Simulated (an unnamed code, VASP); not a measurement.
# Cross-check of InAs between VASP and the unnamed code, part 2 of 3

One calculation is typed for both programs; each brings its own data sets. How far apart do they land? The cell is taken from a series of runs on this material, whose earlier steps may have relaxed, scaled, displaced or heated it; both programs get it as it stands.

VASP 6.6.1 and the unnamed code.

So far: The structure; the unnamed code: zone-centre phonons, LDA.

## Step 3: VASP: zone-centre phonons, LDA

Level of this step: LDA; plane waves and PAW (As, In_d) (VASP).

The same cell, functional (in two slightly different forms), mesh and smearing now go to VASP, with its own data sets.

Lines of VASP's logs that name or quote its potential files are left out.

File INCAR:

```
SYSTEM = InAs
PREC = Accurate
ENCUT = 500
EDIFF = 1E-08
NELM = 120
ISMEAR = 0
SIGMA = 0.015
LREAL = .FALSE.
ALGO = Normal
GGA = PW92
NBANDS = 15
LORBIT = 11
LWAVE = .FALSE.
LCHARG = .FALSE.
ISIF = 2
ISYM = 2
IBRION = 8
LASPH = .TRUE.
GGA_COMPAT = .FALSE.
EFERMI = MIDGAP
KPAR = 2
```

File POSCAR:

```
InAs
1.0
   -0.0006644703      3.0715463346      3.0715463346
    3.0715463346     -0.0006644703      3.0715463346
    3.0715463346      3.0715463346     -0.0006644703
As In
1 1
Direct
    0.7499656046      0.7499656046      0.7499656046
    0.0000343954      0.0000343954      0.0000343954
```

File KPOINTS:

```
Points of the shifted mesh
1728
Reciprocal
 0.0416666667  0.0416666667  0.0416666667 1
 0.0416666667  0.0416666667  0.1250000000 1
 0.0416666667  0.0416666667  0.2083333333 1
 0.0416666667  0.0416666667  0.2916666667 1
 0.0416666667  0.0416666667  0.3750000000 1
 0.0416666667  0.0416666667  0.4583333333 1
 0.0416666667  0.0416666667  0.5416666667 1
 0.0416666667  0.0416666667  0.6250000000 1
 0.0416666667  0.0416666667  0.7083333333 1
 0.0416666667  0.0416666667  0.7916666667 1
 0.0416666667  0.0416666667  0.8750000000 1
 0.0416666667  0.0416666667  0.9583333333 1
 0.0416666667  0.1250000000  0.0416666667 1
 0.0416666667  0.1250000000  0.1250000000 1
 0.0416666667  0.1250000000  0.2083333333 1
 0.0416666667  0.1250000000  0.2916666667 1
 0.0416666667  0.1250000000  0.3750000000 1
 0.0416666667  0.1250000000  0.4583333333 1
 0.0416666667  0.1250000000  0.5416666667 1
 0.0416666667  0.1250000000  0.6250000000 1
 0.0416666667  0.1250000000  0.7083333333 1
 0.0416666667  0.1250000000  0.7916666667 1
 0.0416666667  0.1250000000  0.8750000000 1
 0.0416666667  0.1250000000  0.9583333333 1
 0.0416666667  0.2083333333  0.0416666667 1
 0.0416666667  0.2083333333  0.1250000000 1
 0.0416666667  0.2083333333  0.2083333333 1
 0.0416666667  0.2083333333  0.2916666667 1
 0.0416666667  0.2083333333  0.3750000000 1
 0.0416666667  0.2083333333  0.4583333333 1
 0.0416666667  0.2083333333  0.5416666667 1
 0.0416666667  0.2083333333  0.6250000000 1
 0.0416666667  0.2083333333  0.7083333333 1
 0.0416666667  0.2083333333  0.7916666667 1
 0.0416666667  0.2083333333  0.8750000000 1
 0.0416666667  0.2083333333  0.9583333333 1
 0.0416666667  0.2916666667  0.0416666667 1
 0.0416666667  0.2916666667  0.1250000000 1
 0.0416666667  0.2916666667  0.2083333333 1
 0.0416666667  0.2916666667  0.2916666667 1
 0.0416666667  0.2916666667  0.3750000000 1
 0.0416666667  0.2916666667  0.4583333333 1
 0.0416666667  0.2916666667  0.5416666667 1
 0.0416666667  0.2916666667  0.6250000000 1
 0.0416666667  0.2916666667  0.7083333333 1
 0.0416666667  0.2916666667  0.7916666667 1
 0.0416666667  0.2916666667  0.8750000000 1
 0.0416666667  0.2916666667  0.9583333333 1
 0.0416666667  0.3750000000  0.0416666667 1
 0.0416666667  0.3750000000  0.1250000000 1
 0.0416666667  0.3750000000  0.2083333333 1
 0.0416666667  0.3750000000  0.2916666667 1
 0.0416666667  0.3750000000  0.3750000000 1
 0.0416666667  0.3750000000  0.4583333333 1
 0.0416666667  0.3750000000  0.5416666667 1
 0.0416666667  0.3750000000  0.6250000000 1
 0.0416666667  0.3750000000  0.7083333333 1
 0.0416666667  0.3750000000  0.7916666667 1
 0.0416666667  0.3750000000  0.8750000000 1
 0.0416666667  0.3750000000  0.9583333333 1
 0.0416666667  0.4583333333  0.0416666667 1
 0.0416666667  0.4583333333  0.1250000000 1
 0.0416666667  0.4583333333  0.2083333333 1
 0.0416666667  0.4583333333  0.2916666667 1
 0.0416666667  0.4583333333  0.3750000000 1
 0.0416666667  0.4583333333  0.4583333333 1
 0.0416666667  0.4583333333  0.5416666667 1
 0.0416666667  0.4583333333  0.6250000000 1
 0.0416666667  0.4583333333  0.7083333333 1
 0.0416666667  0.4583333333  0.7916666667 1
 0.0416666667  0.4583333333  0.8750000000 1
 0.0416666667  0.4583333333  0.9583333333 1
 0.0416666667  0.5416666667  0.0416666667 1
 0.0416666667  0.5416666667  0.1250000000 1
 0.0416666667  0.5416666667  0.2083333333 1
 0.0416666667  0.5416666667  0.2916666667 1
 0.0416666667  0.5416666667  0.3750000000 1
 0.0416666667  0.5416666667  0.4583333333 1
 0.0416666667  0.5416666667  0.5416666667 1
 0.0416666667  0.5416666667  0.6250000000 1
 0.0416666667  0.5416666667  0.7083333333 1
 0.0416666667  0.5416666667  0.7916666667 1
 0.0416666667  0.5416666667  0.8750000000 1
 0.0416666667  0.5416666667  0.9583333333 1
 0.0416666667  0.6250000000  0.0416666667 1
 0.0416666667  0.6250000000  0.1250000000 1
 0.0416666667  0.6250000000  0.2083333333 1
 0.0416666667  0.6250000000  0.2916666667 1
 0.0416666667  0.6250000000  0.3750000000 1
 0.0416666667  0.6250000000  0.4583333333 1
 0.0416666667  0.6250000000  0.5416666667 1
 0.0416666667  0.6250000000  0.6250000000 1
 0.0416666667  0.6250000000  0.7083333333 1
 0.0416666667  0.6250000000  0.7916666667 1
 0.0416666667  0.6250000000  0.8750000000 1
 0.0416666667  0.6250000000  0.9583333333 1
 0.0416666667  0.7083333333  0.0416666667 1
 0.0416666667  0.7083333333  0.1250000000 1
 0.0416666667  0.7083333333  0.2083333333 1
 0.0416666667  0.7083333333  0.2916666667 1
 0.0416666667  0.7083333333  0.3750000000 1
 0.0416666667  0.7083333333  0.4583333333 1
 0.0416666667  0.7083333333  0.5416666667 1
 0.0416666667  0.7083333333  0.6250000000 1
 0.0416666667  0.7083333333  0.7083333333 1
 0.0416666667  0.7083333333  0.7916666667 1
 0.0416666667  0.7083333333  0.8750000000 1
 0.0416666667  0.7083333333  0.9583333333 1
 0.0416666667  0.7916666667  0.0416666667 1
 0.0416666667  0.7916666667  0.1250000000 1
 0.0416666667  0.7916666667  0.2083333333 1
 0.0416666667  0.7916666667  0.2916666667 1
[... 1390 lines left out ...]
 0.8750000000  0.4583333333  0.1250000000 1
 0.8750000000  0.4583333333  0.2083333333 1
 0.8750000000  0.4583333333  0.2916666667 1
 0.8750000000  0.4583333333  0.3750000000 1
 0.8750000000  0.4583333333  0.4583333333 1
 0.8750000000  0.4583333333  0.5416666667 1
 0.8750000000  0.4583333333  0.6250000000 1
 0.8750000000  0.4583333333  0.7083333333 1
 0.8750000000  0.4583333333  0.7916666667 1
 0.8750000000  0.4583333333  0.8750000000 1
 0.8750000000  0.4583333333  0.9583333333 1
 0.8750000000  0.5416666667  0.0416666667 1
 0.8750000000  0.5416666667  0.1250000000 1
 0.8750000000  0.5416666667  0.2083333333 1
 0.8750000000  0.5416666667  0.2916666667 1
 0.8750000000  0.5416666667  0.3750000000 1
 0.8750000000  0.5416666667  0.4583333333 1
 0.8750000000  0.5416666667  0.5416666667 1
 0.8750000000  0.5416666667  0.6250000000 1
 0.8750000000  0.5416666667  0.7083333333 1
 0.8750000000  0.5416666667  0.7916666667 1
 0.8750000000  0.5416666667  0.8750000000 1
 0.8750000000  0.5416666667  0.9583333333 1
 0.8750000000  0.6250000000  0.0416666667 1
 0.8750000000  0.6250000000  0.1250000000 1
 0.8750000000  0.6250000000  0.2083333333 1
 0.8750000000  0.6250000000  0.2916666667 1
 0.8750000000  0.6250000000  0.3750000000 1
 0.8750000000  0.6250000000  0.4583333333 1
 0.8750000000  0.6250000000  0.5416666667 1
 0.8750000000  0.6250000000  0.6250000000 1
 0.8750000000  0.6250000000  0.7083333333 1
 0.8750000000  0.6250000000  0.7916666667 1
 0.8750000000  0.6250000000  0.8750000000 1
 0.8750000000  0.6250000000  0.9583333333 1
 0.8750000000  0.7083333333  0.0416666667 1
 0.8750000000  0.7083333333  0.1250000000 1
 0.8750000000  0.7083333333  0.2083333333 1
 0.8750000000  0.7083333333  0.2916666667 1
 0.8750000000  0.7083333333  0.3750000000 1
 0.8750000000  0.7083333333  0.4583333333 1
 0.8750000000  0.7083333333  0.5416666667 1
 0.8750000000  0.7083333333  0.6250000000 1
 0.8750000000  0.7083333333  0.7083333333 1
 0.8750000000  0.7083333333  0.7916666667 1
 0.8750000000  0.7083333333  0.8750000000 1
 0.8750000000  0.7083333333  0.9583333333 1
 0.8750000000  0.7916666667  0.0416666667 1
 0.8750000000  0.7916666667  0.1250000000 1
 0.8750000000  0.7916666667  0.2083333333 1
 0.8750000000  0.7916666667  0.2916666667 1
 0.8750000000  0.7916666667  0.3750000000 1
 0.8750000000  0.7916666667  0.4583333333 1
 0.8750000000  0.7916666667  0.5416666667 1
 0.8750000000  0.7916666667  0.6250000000 1
 0.8750000000  0.7916666667  0.7083333333 1
 0.8750000000  0.7916666667  0.7916666667 1
 0.8750000000  0.7916666667  0.8750000000 1
 0.8750000000  0.7916666667  0.9583333333 1
 0.8750000000  0.8750000000  0.0416666667 1
 0.8750000000  0.8750000000  0.1250000000 1
 0.8750000000  0.8750000000  0.2083333333 1
 0.8750000000  0.8750000000  0.2916666667 1
 0.8750000000  0.8750000000  0.3750000000 1
 0.8750000000  0.8750000000  0.4583333333 1
 0.8750000000  0.8750000000  0.5416666667 1
 0.8750000000  0.8750000000  0.6250000000 1
 0.8750000000  0.8750000000  0.7083333333 1
 0.8750000000  0.8750000000  0.7916666667 1
 0.8750000000  0.8750000000  0.8750000000 1
 0.8750000000  0.8750000000  0.9583333333 1
 0.8750000000  0.9583333333  0.0416666667 1
 0.8750000000  0.9583333333  0.1250000000 1
 0.8750000000  0.9583333333  0.2083333333 1
 0.8750000000  0.9583333333  0.2916666667 1
 0.8750000000  0.9583333333  0.3750000000 1
 0.8750000000  0.9583333333  0.4583333333 1
 0.8750000000  0.9583333333  0.5416666667 1
 0.8750000000  0.9583333333  0.6250000000 1
 0.8750000000  0.9583333333  0.7083333333 1
 0.8750000000  0.9583333333  0.7916666667 1
 0.8750000000  0.9583333333  0.8750000000 1
 0.8750000000  0.9583333333  0.9583333333 1
 0.9583333333  0.0416666667  0.0416666667 1
 0.9583333333  0.0416666667  0.1250000000 1
 0.9583333333  0.0416666667  0.2083333333 1
 0.9583333333  0.0416666667  0.2916666667 1
 0.9583333333  0.0416666667  0.3750000000 1
 0.9583333333  0.0416666667  0.4583333333 1
 0.9583333333  0.0416666667  0.5416666667 1
 0.9583333333  0.0416666667  0.6250000000 1
 0.9583333333  0.0416666667  0.7083333333 1
 0.9583333333  0.0416666667  0.7916666667 1
 0.9583333333  0.0416666667  0.8750000000 1
 0.9583333333  0.0416666667  0.9583333333 1
 0.9583333333  0.1250000000  0.0416666667 1
 0.9583333333  0.1250000000  0.1250000000 1
 0.9583333333  0.1250000000  0.2083333333 1
 0.9583333333  0.1250000000  0.2916666667 1
 0.9583333333  0.1250000000  0.3750000000 1
 0.9583333333  0.1250000000  0.4583333333 1
 0.9583333333  0.1250000000  0.5416666667 1
 0.9583333333  0.1250000000  0.6250000000 1
 0.9583333333  0.1250000000  0.7083333333 1
 0.9583333333  0.1250000000  0.7916666667 1
 0.9583333333  0.1250000000  0.8750000000 1
 0.9583333333  0.1250000000  0.9583333333 1
 0.9583333333  0.2083333333  0.0416666667 1
 0.9583333333  0.2083333333  0.1250000000 1
 0.9583333333  0.2083333333  0.2083333333 1
 0.9583333333  0.2083333333  0.2916666667 1
 0.9583333333  0.2083333333  0.3750000000 1
 0.9583333333  0.2083333333  0.4583333333 1
 0.9583333333  0.2083333333  0.5416666667 1
 0.9583333333  0.2083333333  0.6250000000 1
 0.9583333333  0.2083333333  0.7083333333 1
 0.9583333333  0.2083333333  0.7916666667 1
 0.9583333333  0.2083333333  0.8750000000 1
 0.9583333333  0.2083333333  0.9583333333 1
 0.9583333333  0.2916666667  0.0416666667 1
 0.9583333333  0.2916666667  0.1250000000 1
 0.9583333333  0.2916666667  0.2083333333 1
 0.9583333333  0.2916666667  0.2916666667 1
 0.9583333333  0.2916666667  0.3750000000 1
 0.9583333333  0.2916666667  0.4583333333 1
 0.9583333333  0.2916666667  0.5416666667 1
 0.9583333333  0.2916666667  0.6250000000 1
 0.9583333333  0.2916666667  0.7083333333 1
 0.9583333333  0.2916666667  0.7916666667 1
 0.9583333333  0.2916666667  0.8750000000 1
 0.9583333333  0.2916666667  0.9583333333 1
 0.9583333333  0.3750000000  0.0416666667 1
 0.9583333333  0.3750000000  0.1250000000 1
 0.9583333333  0.3750000000  0.2083333333 1
 0.9583333333  0.3750000000  0.2916666667 1
 0.9583333333  0.3750000000  0.3750000000 1
 0.9583333333  0.3750000000  0.4583333333 1
 0.9583333333  0.3750000000  0.5416666667 1
 0.9583333333  0.3750000000  0.6250000000 1
 0.9583333333  0.3750000000  0.7083333333 1
 0.9583333333  0.3750000000  0.7916666667 1
 0.9583333333  0.3750000000  0.8750000000 1
 0.9583333333  0.3750000000  0.9583333333 1
 0.9583333333  0.4583333333  0.0416666667 1
 0.9583333333  0.4583333333  0.1250000000 1
 0.9583333333  0.4583333333  0.2083333333 1
 0.9583333333  0.4583333333  0.2916666667 1
 0.9583333333  0.4583333333  0.3750000000 1
 0.9583333333  0.4583333333  0.4583333333 1
 0.9583333333  0.4583333333  0.5416666667 1
 0.9583333333  0.4583333333  0.6250000000 1
 0.9583333333  0.4583333333  0.7083333333 1
 0.9583333333  0.4583333333  0.7916666667 1
 0.9583333333  0.4583333333  0.8750000000 1
 0.9583333333  0.4583333333  0.9583333333 1
 0.9583333333  0.5416666667  0.0416666667 1
 0.9583333333  0.5416666667  0.1250000000 1
 0.9583333333  0.5416666667  0.2083333333 1
 0.9583333333  0.5416666667  0.2916666667 1
 0.9583333333  0.5416666667  0.3750000000 1
 0.9583333333  0.5416666667  0.4583333333 1
 0.9583333333  0.5416666667  0.5416666667 1
 0.9583333333  0.5416666667  0.6250000000 1
 0.9583333333  0.5416666667  0.7083333333 1
 0.9583333333  0.5416666667  0.7916666667 1
 0.9583333333  0.5416666667  0.8750000000 1
 0.9583333333  0.5416666667  0.9583333333 1
 0.9583333333  0.6250000000  0.0416666667 1
 0.9583333333  0.6250000000  0.1250000000 1
 0.9583333333  0.6250000000  0.2083333333 1
 0.9583333333  0.6250000000  0.2916666667 1
 0.9583333333  0.6250000000  0.3750000000 1
 0.9583333333  0.6250000000  0.4583333333 1
 0.9583333333  0.6250000000  0.5416666667 1
 0.9583333333  0.6250000000  0.6250000000 1
 0.9583333333  0.6250000000  0.7083333333 1
 0.9583333333  0.6250000000  0.7916666667 1
 0.9583333333  0.6250000000  0.8750000000 1
 0.9583333333  0.6250000000  0.9583333333 1
 0.9583333333  0.7083333333  0.0416666667 1
 0.9583333333  0.7083333333  0.1250000000 1
 0.9583333333  0.7083333333  0.2083333333 1
 0.9583333333  0.7083333333  0.2916666667 1
 0.9583333333  0.7083333333  0.3750000000 1
 0.9583333333  0.7083333333  0.4583333333 1
 0.9583333333  0.7083333333  0.5416666667 1
 0.9583333333  0.7083333333  0.6250000000 1
 0.9583333333  0.7083333333  0.7083333333 1
 0.9583333333  0.7083333333  0.7916666667 1
 0.9583333333  0.7083333333  0.8750000000 1
 0.9583333333  0.7083333333  0.9583333333 1
 0.9583333333  0.7916666667  0.0416666667 1
 0.9583333333  0.7916666667  0.1250000000 1
 0.9583333333  0.7916666667  0.2083333333 1
 0.9583333333  0.7916666667  0.2916666667 1
 0.9583333333  0.7916666667  0.3750000000 1
 0.9583333333  0.7916666667  0.4583333333 1
 0.9583333333  0.7916666667  0.5416666667 1
 0.9583333333  0.7916666667  0.6250000000 1
 0.9583333333  0.7916666667  0.7083333333 1
 0.9583333333  0.7916666667  0.7916666667 1
 0.9583333333  0.7916666667  0.8750000000 1
 0.9583333333  0.7916666667  0.9583333333 1
 0.9583333333  0.8750000000  0.0416666667 1
 0.9583333333  0.8750000000  0.1250000000 1
 0.9583333333  0.8750000000  0.2083333333 1
 0.9583333333  0.8750000000  0.2916666667 1
 0.9583333333  0.8750000000  0.3750000000 1
 0.9583333333  0.8750000000  0.4583333333 1
 0.9583333333  0.8750000000  0.5416666667 1
 0.9583333333  0.8750000000  0.6250000000 1
 0.9583333333  0.8750000000  0.7083333333 1
 0.9583333333  0.8750000000  0.7916666667 1
 0.9583333333  0.8750000000  0.8750000000 1
 0.9583333333  0.8750000000  0.9583333333 1
 0.9583333333  0.9583333333  0.0416666667 1
 0.9583333333  0.9583333333  0.1250000000 1
 0.9583333333  0.9583333333  0.2083333333 1
 0.9583333333  0.9583333333  0.2916666667 1
 0.9583333333  0.9583333333  0.3750000000 1
 0.9583333333  0.9583333333  0.4583333333 1
 0.9583333333  0.9583333333  0.5416666667 1
 0.9583333333  0.9583333333  0.6250000000 1
 0.9583333333  0.9583333333  0.7083333333 1
 0.9583333333  0.9583333333  0.7916666667 1
 0.9583333333  0.9583333333  0.8750000000 1
 0.9583333333  0.9583333333  0.9583333333 1
```

The projector-augmented-wave data sets are As and In_d (LDA family, release 64).

The run is started by

```console
$ mpirun -np 2 vasp_std
```

The program printed:

```text
[banner, memory and clock lines left out]
running    2 mpi-ranks, on    1 nodes
 distrk:  each k-point on    1 cores,    2 groups
 distr:  one band on    1 cores,    1 groups

 POSCAR found type information on POSCAR AsIn
 POSCAR found :  2 types and       2 ions
|                                                                             |
|               ----> ADVICE to this user running VASP <----                  |
|                                                                             |
|     You enforced a specific xc type in the INCAR file but a different       |
|     [... a line on the potential file left out ...]
|     I HOPE YOU KNOW WHAT YOU ARE DOING!                                     |
|                                                                             |

 LDA part: xc-table for (Slater(with rela. corr.)+PW92), standard interpolation
 POSCAR, INCAR and KPOINTS ok, starting setup
 FFT: planning ... GRIDC
 FFT: planning ... GRID_SOFT
 FFT: planning ... GRID
 WAVECAR not read
 entering main loop
       N       E                     dE             d eps       ncg     rms          rms(c)
DAV:   1     0.111547333871E+03    0.11155E+03   -0.81516E+03 52108   0.124E+03
DAV:   2    -0.130096076800E+01   -0.11285E+03   -0.10867E+03 55949   0.298E+02
DAV:   3    -0.907336869252E+01   -0.77724E+01   -0.77266E+01 66449   0.797E+01
DAV:   4    -0.927909836130E+01   -0.20573E+00   -0.20566E+00 62735   0.146E+01
DAV:   5    -0.928867742694E+01   -0.95791E-02   -0.95789E-02 79432   0.270E+00    0.430E+00
DAV:   6    -0.903086903343E+01    0.25781E+00   -0.37595E-01 81532   0.104E+01    0.237E+00
DAV:   7    -0.899714343691E+01    0.33726E-01   -0.97893E-02 71375   0.274E+00    0.672E-01
DAV:   8    -0.899374285991E+01    0.34006E-02   -0.10049E-02 68579   0.121E+00    0.181E-01
DAV:   9    -0.899365653102E+01    0.86329E-04   -0.69172E-04 67931   0.257E-01    0.113E-01
DAV:  10    -0.899368202373E+01   -0.25493E-04   -0.90426E-05 81773   0.144E-01    0.617E-02
DAV:  11    -0.899368726895E+01   -0.52452E-05   -0.27417E-05 78488   0.971E-02    0.493E-02
DAV:  12    -0.899368494184E+01    0.23271E-05   -0.42087E-06 78005   0.262E-02    0.734E-03
DAV:  13    -0.899368496751E+01   -0.25674E-07   -0.61282E-07 66491   0.445E-03    0.235E-03
DAV:  14    -0.899368496663E+01    0.88221E-09   -0.26318E-08 64775   0.233E-03
   1 F= -.89936850E+01 E0= -.89936850E+01  d E =-.619574E-39
 Linear response reoptimize wavefunctions to high precision
DAV:   1    -0.899368496717E+01   -0.54115E-09   -0.16592E-09 51718   0.508E-04
DAV:   2    -0.899368496723E+01   -0.55479E-10   -0.53802E-10 38527   0.219E-04
 Linear response DOF=           2
 Linear response progress:
  Degree of freedom:   1/  2
       N       E                     dE             d eps       ncg     rms          rms(c)
RMM:   1    -0.474832194903E-01   -0.47483E-01    0.65116E-02108611   0.147E+00
RMM:   2    -0.453109736961E-01    0.21722E-02    0.16819E-03 81005   0.545E-01    0.103E-01
RMM:   3    -0.459581188012E-01   -0.64715E-03   -0.18297E-03 95837   0.231E-01    0.440E-02
RMM:   4    -0.461039866614E-01   -0.14587E-03   -0.14498E-04 97587   0.790E-02    0.105E-02
RMM:   5    -0.461313298670E-01   -0.27343E-04   -0.16889E-05100002   0.304E-02    0.452E-03
RMM:   6    -0.461160533522E-01    0.15277E-04   -0.18170E-06 98068   0.792E-03    0.164E-03
RMM:   7    -0.461133736831E-01    0.26797E-05   -0.17533E-07106710   0.253E-03    0.991E-04
RMM:   8    -0.461139869259E-01   -0.61324E-06   -0.30402E-08103076   0.109E-03    0.548E-04
RMM:   9    -0.461146178700E-01   -0.63094E-06    0.44212E-08101063   0.370E-04    0.766E-05
RMM:  10    -0.461146863677E-01   -0.68498E-07    0.13613E-07108181   0.152E-04    0.558E-05
RMM:  11    -0.461146812284E-01    0.51393E-08   -0.12306E-07110497   0.629E-05    0.145E-05
RMM:  12    -0.461147020504E-01   -0.20822E-07    0.32908E-08104294   0.278E-05    0.426E-06
RMM:  13    -0.461147031691E-01   -0.11187E-08   -0.28985E-08107899   0.162E-05    0.154E-06
 first order change of Fermi-energy  -0.91637E-01
 force on displaced ion       1 direction 1 :  -6.654  -0.006  -0.006
 Linear response progress:
  Degree of freedom:   2/  2
       N       E                     dE             d eps       ncg     rms          rms(c)
RMM:   1    -0.235851370412E+00   -0.23585E+00   -0.10546E-01 70099   0.483E+00
RMM:   2    -0.238258046140E+00   -0.24067E-02   -0.12362E-02 88091   0.100E+00    0.766E-02
RMM:   3    -0.238172248280E+00    0.85798E-04   -0.14603E-03 96333   0.309E-01    0.365E-02
RMM:   4    -0.237959568509E+00    0.21268E-03   -0.12705E-04 98072   0.101E-01    0.195E-02
RMM:   5    -0.237902589888E+00    0.56979E-04   -0.20602E-05103175   0.377E-02    0.806E-03
RMM:   6    -0.237898118016E+00    0.44719E-05   -0.29703E-06101360   0.125E-02    0.192E-03
RMM:   7    -0.237908209512E+00   -0.10091E-04    0.83923E-07105903   0.384E-03    0.787E-04
RMM:   8    -0.237908545159E+00   -0.33565E-06   -0.86969E-07103436   0.163E-03    0.518E-04
RMM:   9    -0.237908439622E+00    0.10554E-06    0.25040E-07105182   0.715E-04    0.109E-04
RMM:  10    -0.237908103858E+00    0.33576E-06    0.28591E-07104697   0.330E-04    0.514E-05
RMM:  11    -0.237907895633E+00    0.20823E-06    0.24149E-07110664   0.166E-04    0.191E-05
RMM:  12    -0.237907814283E+00    0.81350E-07    0.11674E-07106116   0.995E-05    0.214E-05
RMM:  13    -0.237907933581E+00   -0.11930E-06    0.85226E-08105163   0.674E-05    0.173E-05
RMM:  14    -0.237907929864E+00    0.37172E-08    0.40063E-08123479   0.493E-05    0.290E-05
 first order change of Fermi-energy   0.91637E-01
 force on displaced ion       2 direction 1 :  -6.687  -0.006  -0.006
 Linear response finished
```

Hardware: 2 MPI ranks of AMD EPYC 9R14 (Zen 4), shared host.

[end of part 2 of 3]

[Lines on the potential files, build, host, timing and source positions are cut from VASP's logs without a mark.]

[Logs are printed without paths, hosts, clocks, repeated set-up lines and the standing remarks that a program may print on its own settings, such as how far it seeks lower states.]

[Hosts, paths, dates, database ids (printed as entryN), source tags and the programs' standing remarks are cut or masked in the printed files.]

[VASP runs that did not converge can be left out without a line of their own.]
